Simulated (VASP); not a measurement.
Input of a VASP 6.6.1 run:

INCAR

```
PREC     = Accurate       # precision mode
ENCUT    = 520            # plane-wave cutoff, eV
EDIFF    = 1E-6           # SCF threshold, eV
ISMEAR   = -1             # smearing method
SIGMA    = 0.01           # smearing width, eV
LREAL    = Auto         
LASPH    = T              # aspherical terms in the spheres
NELM     = 100            # most SCF steps
ALGO     = Fast           # electronic algorithm
ISIF     = 2              # what is computed and relaxed
LWAVE    = F              # write WAVECAR
LCHARG   = F              # write CHGCAR
GGA      = PE             # functional
NBANDS   = 122            # bands
NELECT   = 208.0
```

The input KPOINTS:

```
regular mesh
0
Gamma
  3 3 3
```

File POSCAR:

```
Hg8TeF15
1.0
    0.0000000000      5.5400000000      5.5400000000
    5.5400000000      0.0000000000      5.5400000000
    5.5400000000      5.5400000000      0.0000000000
Hg Te F
8 1 15
Direct
   -0.0075457123     -0.0075457123     -0.0075457123
   -0.0075457123     -0.0075457123      0.5226371368
   -0.0075457123      0.5226371368     -0.0075457123
   -0.0014499384      0.5004833128      0.5004833128
    0.5226371368     -0.0075457123     -0.0075457123
    0.5004833128     -0.0014499384      0.5004833128
    0.5004833128      0.5004833128     -0.0014499384
    0.5004833128      0.5004833128      0.5004833128
    0.1250000000      0.1250000000      0.1250000000
    0.1254031760      0.1254031760      0.6245968240
    0.1254031760      0.6245968240      0.1254031760
    0.1254031760      0.6245968240      0.6245968240
    0.6245968240      0.1254031760      0.1254031760
    0.6245968240      0.1254031760      0.6245968240
    0.6245968240      0.6245968240      0.1254031760
    0.6250000000      0.6250000000      0.6250000000
    0.3750000000      0.3750000000      0.3750000000
    0.3926023907      0.3926023907      0.8573976093
    0.3926023907      0.8573976093      0.3926023907
    0.3926023907      0.8573976093      0.8573976093
    0.8573976093      0.3926023907      0.3926023907
    0.8573976093      0.3926023907      0.8573976093
    0.8573976093      0.8573976093      0.3926023907
    0.8750000000      0.8750000000      0.8750000000
```

Potentials or basis: VASP PAW PBE potentials, release 64 (Hg, Te, F).

Command:

```sh
$ cat potpaw_PBE.64/Hg/POTCAR potpaw_PBE.64/Te/POTCAR potpaw_PBE.64/F/POTCAR > POTCAR
$ mpirun -np 1 vasp_std > vasp.out
```

Question: What does it give for the largest force?

Answer: 0.061 eV/Å.

Question: Predict the band gap on the k mesh.

Answer: 0.07 eV, direct.

Forces on the atoms (eV/Å):
```
Hg   0.026  0.026  0.026
Hg  -0.026 -0.026  0.026
Hg  -0.026  0.026 -0.026
Hg  -0.030  0.030  0.030
Hg   0.026 -0.026 -0.026
Hg   0.030 -0.030  0.030
Hg   0.030  0.030 -0.030
Hg  -0.030 -0.030 -0.030
Te   0.000  0.000  0.000
F    0.000  0.000  0.004
F    0.000  0.004  0.000
F   -0.004  0.000  0.000
F    0.004  0.000  0.000
F    0.000 -0.004  0.000
F    0.000  0.000 -0.004
F    0.000  0.000  0.000
F    0.000  0.000  0.000
F    0.000  0.000 -0.061
F    0.000 -0.061  0.000
F    0.061  0.000  0.000
F   -0.061  0.000  0.000
F    0.000  0.061  0.000
F    0.000  0.000  0.061
F    0.000  0.000  0.000
```

Caveat: the cell carries a net charge on a neutralising background, which shifts energy and pressure; the cell is charged against a uniform background, so pressure and absolute levels hang on convention; spin-orbit coupling is left out, which moves the levels of the heavy elements.

Timing: the PBE single point behind this (24 atoms in its input) took 2.9 min of wall time on one MPI rank of Intel Xeon 6975P-C (Granite Rapids). The host was shared with other jobs, which can slow a run.
